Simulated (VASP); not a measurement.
# LaGa2 (P6/mmm) in VASP: single point with PBEsol

Aim: the single point of LaGa2 with PBEsol.

All numbers are computed with VASP 6.6.1; they aren't measurements. Logs are shortened: lines on timing, memory, paths and dates and some standing lists are left out, and cuts for length are marked.

## 1. The cell of the first run

The structure is hexagonal, space group P6/mmm (No. 191). The conventional cell has a = 4.267 Å, b = 4.267 Å, c = 4.380 Å, α = 90.00°, β = 90.00°, γ = 120.00°. Within 4.4 Å of La (site symmetry 6/mmm) lie 12 Ga at 3.30 Å and 8 La at 4.27 to 4.38 Å. Ga (site symmetry -6m2) has 3 Ga at 2.46 Å and 6 La at 3.30 Å within 3.3 Å.

## 2. Single point, PBEsol

INCAR

```
SYSTEM = LaGa2
ALGO = Normal
EDIFF = 1E-6
ENCUT = 500
GGA = PS
GGA_COMPAT = .FALSE.
ISIF = 2
ISMEAR = 1
LASPH = .TRUE.
LCHARG = .TRUE.
LELF = .TRUE.
LMAXMIX = 6
LREAL = .FALSE.
LVHAR = .TRUE.
LWAVE = .FALSE.
NBANDS = 26
NELM = 200
PREC = Accurate
SIGMA = 0.1
```

KPOINTS

```
k-points
0
G
  5 5 4
  0 0 0
```

POSCAR

```
LaGa2
1.0
    4.2673083604      0.0000000000      0.0000000000
   -2.1336541802      3.6955974459      0.0000000000
    0.0000000000      0.0000000000      4.3802761005
La Ga
1 2
Direct
    0.0000000000      0.0000000000      0.0000000000
    0.3333333350      0.6666666650      0.5000000000
    0.6666666650      0.3333333350      0.5000000000
```

Potentials or basis: VASP PAW PBE potentials, release 64 (La, Ga_d).

Launch:

```
$ cat potpaw_PBE.64/La/POTCAR potpaw_PBE.64/Ga_d/POTCAR > POTCAR
$ mpirun -np 1 vasp_std > vasp.out
```

OUTCAR:

```text
SYSTEM = LaGa2
   EDIFF = 1E-6
   ENCUT = 500
   GGA = PS
   ISIF = 2
   ISMEAR = 1
   LASPH = .TRUE.
   LREAL = .FALSE.
   NELM = 200
   PREC = Accurate

 ion  position               nearest neighbor table
   1  0.000  0.000  0.000-   3 3.30   3 3.30   2 3.30   2 3.30   3 3.30   3 3.30   2 3.30   2 3.30
                             2 3.30   3 3.30   2 3.30   3 3.30
   2  0.333  0.667  0.500-   3 2.46   3 2.46   3 2.46   1 3.30   1 3.30   1 3.30   1 3.30   1 3.30
                             1 3.30
   3  0.667  0.333  0.500-   2 2.46   2 2.46   2 2.46   1 3.30   1 3.30   1 3.30   1 3.30   1 3.30
                             1 3.30

  LATTYP: Found a hexagonal cell.
 ALAT       =     4.2673083604
 C/A-ratio  =     1.0264728327

  Lattice vectors:

 A1 = (   4.2673083604,   0.0000000000,   0.0000000000)
 A2 = (  -2.1336541802,   3.6955974459,   0.0000000000)
 A3 = (   0.0000000000,   0.0000000000,   4.3802761005)

Analysis of symmetry for initial positions (statically):
=====================================================================
 Subroutine PRICEL returns:
 Original cell was already a primitive cell.

 Routine SETGRP: Setting up the symmetry group for a
 hexagonal supercell.

 Subroutine GETGRP returns: Found 24 space group operations
 (whereof 24 operations were pure point group operations)
 out of a pool of 24 trial point group operations.

The static configuration has the point symmetry D_6h.

Analysis of symmetry for dynamics (positions and initial velocities):
=====================================================================
 Subroutine PRICEL returns:
 Original cell was already a primitive cell.

 Routine SETGRP: Setting up the symmetry group for a
 hexagonal supercell.

 Subroutine GETGRP returns: Found 24 space group operations
 (whereof 24 operations were pure point group operations)
 out of a pool of 24 trial point group operations.

The dynamic configuration has the point symmetry D_6h.

 Subroutine INISYM returns: Found 24 space group operations
 (whereof 24 operations are pure point group operations),
 and found     1 'primitive' translations

----------------------------------------------------------------------------------------

                                     Primitive cell

  volume of cell :      69.0781

  direct lattice vectors                    reciprocal lattice vectors
     4.267308360  0.000000000  0.000000000     0.234339756  0.135296121  0.000000000
    -2.133654180  3.695597446  0.000000000     0.000000000  0.270592242  0.000000000
     0.000000000  0.000000000  4.380276100     0.000000000  0.000000000  0.228296111

  length of vectors
     4.267308360  4.267308360  4.380276100     0.270592242  0.270592242  0.228296111

  position of ions in fractional coordinates (direct lattice)
     0.000000000  0.000000000  0.000000000
     0.333333335  0.666666665  0.500000000
     0.666666665  0.333333335  0.500000000

  ion indices of the primitive-cell ions
   primitive index   ion index
                 1           1
                 2           2
                 3           3

----------------------------------------------------------------------------------------

 KPOINTS: k-points

Automatic generation of k-mesh.
 Grid dimensions read from file:
 generate k-points for:    5    5    4

 Generating k-lattice:

  Cartesian coordinates                     Fractional coordinates (reciprocal lattice)
     0.046867951  0.027059224  0.000000000     0.200000000 -0.000000000  0.000000000
     0.000000000  0.054118448  0.000000000     0.000000000  0.200000000  0.000000000
     0.000000000  0.000000000  0.057074028     0.000000000  0.000000000  0.250000000

  Length of vectors
     0.054118448  0.054118448  0.057074028

  Shift w.r.t. Gamma in fractional coordinates (k-lattice)
     0.000000000  0.000000000  0.000000000

 Subroutine IBZKPT returns following result:
 ===========================================

 Found     15 irreducible k-points:

 Following reciprocal coordinates:
            Coordinates               Weight
  0.000000  0.000000  0.000000      1.000000
  0.200000 -0.000000  0.000000      6.000000
  0.400000 -0.000000  0.000000      6.000000
  0.200000  0.200000  0.000000      6.000000
  0.400000  0.200000  0.000000      6.000000
  0.000000  0.000000  0.250000      2.000000
  0.200000 -0.000000  0.250000     12.000000
  0.400000 -0.000000  0.250000     12.000000
  0.200000  0.200000  0.250000     12.000000
  0.400000  0.200000  0.250000     12.000000
  0.000000  0.000000  0.500000      1.000000
  0.200000 -0.000000  0.500000      6.000000
  0.400000 -0.000000  0.500000      6.000000
  0.200000  0.200000  0.500000      6.000000
  0.400000  0.200000  0.500000      6.000000
   k-points           NKPTS =     15   k-points in BZ     NKDIM =     15   number of bands    NBANDS=     26
   number of dos      NEDOS =    301   number of ions     NIONS =      3
   total plane-waves  NPLWV =  32768
   dimension x,y,z NGX =    32 NGY =   32 NGZ =   32
   dimension x,y,z NGXF=    64 NGYF=   64 NGZF=   64
   ions per type =               1   2
   NGX,Y,Z   is equivalent  to a cutoff of  12.47, 12.47, 12.15 a.u.
   NGXF,Y,Z  is equivalent  to a cutoff of  24.93, 24.93, 24.29 a.u.
 SYSTEM =  LaGa2
   PREC   = accura    normal or accurate (medium, high low for compatibility)
   ISTART =      0    job   : 0-new  1-cont  2-samecut
   ICHARG =      2    charge: 1-file 2-atom 10-const
   ISPIN  =      1    spin polarized calculation?
   LNONCOLLINEAR =      F non collinear calculations
   LSORBIT =      F    spin-orbit coupling
   LASPH  =      T    aspherical Exc in radial PAW
   ENCUT  =  500.0 eV  36.75 Ry    6.06 a.u.   7.78  7.78  7.99*2*pi/ulx,y,z
   NELM   =    200;   NELMIN=  2; NELMDL= -5     # of ELM steps
   EDIFF  = 0.1E-05   stopping-criterion for ELM
   LREAL  =      F    real-space projection
   EDIFFG = 0.1E-04   stopping-criterion for IOM
   NSW    =      0    number of steps for IOM
   IBRION =     -1    ionic relax: 0-MD 1-quasi-New 2-CG
   NFREE  =      0    steps in history (QN), initial steepest desc. (CG)
   ISIF   =      2    stress and relaxation
   ISYM   =      2    0-nonsym 1-usesym 2-fastsym
   POTIM  = 0.5000    time-step for ionic-motion
   TEBEG  =    0.0;   TEEND  =   0.0 temperature during run
   PSTRESS=    0.0 pullay stress
   NELECT =      37.0000    total number of electrons
   NUPDOWN=      -1.0000    fix difference up-down
   EMIN   =  10.00;   EMAX   =-10.00  energy-range for DOS
   EFERMI =   0.00;   METHOD = LEGACY
   ISMEAR =     1;   SIGMA  =   0.10  broadening in eV -4-tet -1-fermi 0-gaus
   EFERMI_NEDOS =   21; number of points for ismear=-14 and -15
   IALGO  =     38    algorithm
   IMIX   =      4    mixing-type and parameters
     AMIX     =   0.40;   BMIX     =  1.00
     AMIX_MAG =   1.60;   BMIX_MAG =  1.00
  volume/ion in A,a.u.               =      23.03       155.39
  Fermi-wavevector in a.u.,A,eV,Ry     =   1.329521  2.512431 24.050029  1.767627
  Thomas-Fermi vector in A             =   2.458678
   LORBIT       =      0    0 simple, 1 ext, 2 COOP (PROOUT), +10 PAW based schemes
   GGA     = PS    functional components
   LHFCALC =     F    Hartree Fock is set to
   AEXX    =    0.0000 exact exchange contribution
   IVDW    =     0    specifies the selected vdW correction
   LEPSILON=     F    determine dielectric tensor
   LRPA    =     F    only Hartree local field effects (RPA)
 non-spin polarized calculation
 Methfessel and Paxton  Order N= 1 SIGMA  =   0.10
  energy-cutoff  :      500.00
  volume of cell :       69.08
 maximum number of plane-waves:      1766
 NGX is ok and might be reduce to    32
   NGX = 15   NGY = 15   NGZ = 15

 number of electron      37.0000016 magnetization

 Free energy of the ion-electron system (eV)
  ---------------------------------------------------
  ext. energy  EPLUGINS =         0.00000000
  ---------------------------------------------------
  free energy    TOTEN  =       -14.22018834 eV

  energy without entropy =      -14.21989428  energy(sigma->0) =      -14.22009032

 E-fermi :   6.6945     XC(G=0): -10.7359

 val. band max:        6.6750942561   @ k =   0.2000  -0.0000   0.0000
 cond. band min:       6.7705402467   @ k =   0.0000   0.0000   0.0000
 fundamental gap:      0.0954459905
 Fermi energy:         6.6944700634

 k-point     1 :       0.0000    0.0000    0.0000
  band No.  band energies     occupation
      1     -25.5801      2.00000
      2      -9.3131      2.00000
      3      -9.1353      2.00000
      4      -9.1353      2.00000
      5      -7.7450      2.00000
      6      -7.6692      2.00000
[... 18 lines left out ...]
     25       9.3747      0.00000
     26       9.6650      0.00000

 k-point     2 :       0.2000   -0.0000    0.0000
  band No.  band energies     occupation
      1     -25.5698      2.00000
      2      -9.3079      2.00000
      3      -9.2903      2.00000
      4      -9.1606      2.00000
      5      -7.7687      2.00000
      6      -7.7436      2.00000
[... 18 lines left out ...]
     25       9.3747      0.00000
     26       9.3849      0.00000

 k-point     3 :       0.4000   -0.0000    0.0000
  band No.  band energies     occupation
      1     -25.5532      2.00000
      2      -9.5218      2.00000
      3      -9.3016      2.00000
      4      -9.2018      2.00000
      5      -7.8487      2.00000
      6      -7.8177      2.00000
[... 18 lines left out ...]
     25       9.3005      0.00000
     26       9.5328      0.00000

 k-point     4 :       0.2000    0.2000    0.0000
  band No.  band energies     occupation
      1     -25.5564      2.00000
      2      -9.4391      2.00000
      3      -9.3030      2.00000
      4      -9.2369      2.00000
      5      -7.8659      2.00000
      6      -7.7534      2.00000
[... 18 lines left out ...]
     25       9.3063      0.00000
     26       9.4955      0.00000
[... 235 lines left out ...]
      1     -25.5418      2.00000
      2      -9.5383      2.00000
      3      -9.4464      2.00000
      4      -9.2180      2.00000
      5      -7.8284      2.00000
      6      -7.8245      2.00000
[... 18 lines left out ...]
     25       9.2608      0.00000
     26       9.2979      0.00000

 k-point    14 :       0.2000    0.2000    0.5000
  band No.  band energies     occupation
      1     -25.5448      2.00000
      2      -9.5551      2.00000
      3      -9.3784      2.00000
      4      -9.2358      2.00000
      5      -7.8511      2.00000
      6      -7.7583      2.00000
[... 18 lines left out ...]
     25       9.2364      0.00000
     26       9.2789      0.00000

 k-point    15 :       0.4000    0.2000    0.5000
  band No.  band energies     occupation
      1     -25.5369      2.00000
      2      -9.5174      2.00000
      3      -9.4429      2.00000
      4      -9.3028      2.00000
      5      -7.8772      2.00000
      6      -7.7649      2.00000
[... 18 lines left out ...]
     25       9.2187      0.00000
     26       9.2960      0.00000

------------------------ aborting loop because EDIFF is reached ----------------------------------------

  FORCE on cell =-STRESS in cart. coord.  units (eV):
  Direction    XX          YY          ZZ          XY          YZ          ZX
  --------------------------------------------------------------------------------------
  -------------------------------------------------------------------------------------
  Total        0.0109609      0.0109609     -0.0081642      0.0000000      0.0000000      0.0000000
  in kB        0.2542241      0.2542241     -0.1893591      0.0000000      0.0000000      0.0000000
  external PRESSURE =       0.1063630 kB  Pullay stress =       0.0000000 kB

 VOLUME and BASIS-vectors are now :
 -----------------------------------------------------------------------------
  energy-cutoff  :      500.00
  volume of cell :       69.08
      direct lattice vectors                 reciprocal lattice vectors
     4.267308360  0.000000000  0.000000000     0.234339756  0.135296121  0.000000000
    -2.133654180  3.695597446  0.000000000     0.000000000  0.270592242  0.000000000
     0.000000000  0.000000000  4.380276100     0.000000000  0.000000000  0.228296111

 POSITION                                       TOTAL-FORCE (eV/Angst)
 -----------------------------------------------------------------------------------
      0.00000      0.00000      0.00000        -0.000000      0.000000      0.000000
      0.00000      2.46373      2.19014        -0.000000     -0.000000      0.000000
      2.13365      1.23187      2.19014         0.000000      0.000000      0.000000
 -----------------------------------------------------------------------------------
    total drift:                                0.000000      0.000000      0.000000

  FREE ENERGIE OF THE ION-ELECTRON SYSTEM (eV)
  ---------------------------------------------------
  free  energy   TOTEN  =       -14.2201883379 eV

  energy  without entropy=      -14.2198942848  energy(sigma->0) =      -14.22009032
```

It took 18 s on 1 thread of Intel Xeon (Emerald Rapids), shared host; peak memory 0.19 GiB.

Results:

| Property | Result |
| --- | --- |
| Free energy | -14.2202 eV |
| Pressure | 0.0 GPa |
| Band gap on the k mesh | zero (an odd number of electrons rules out a gap without spin polarisation) |

Caveat: the PAW data sets were made with another functional, which shifts forces and pressure a little; spin-orbit coupling is left out, which moves the levels of the heavy elements.

The gap in the log of VASP goes by the Fermi energy; the results here count the filled bands.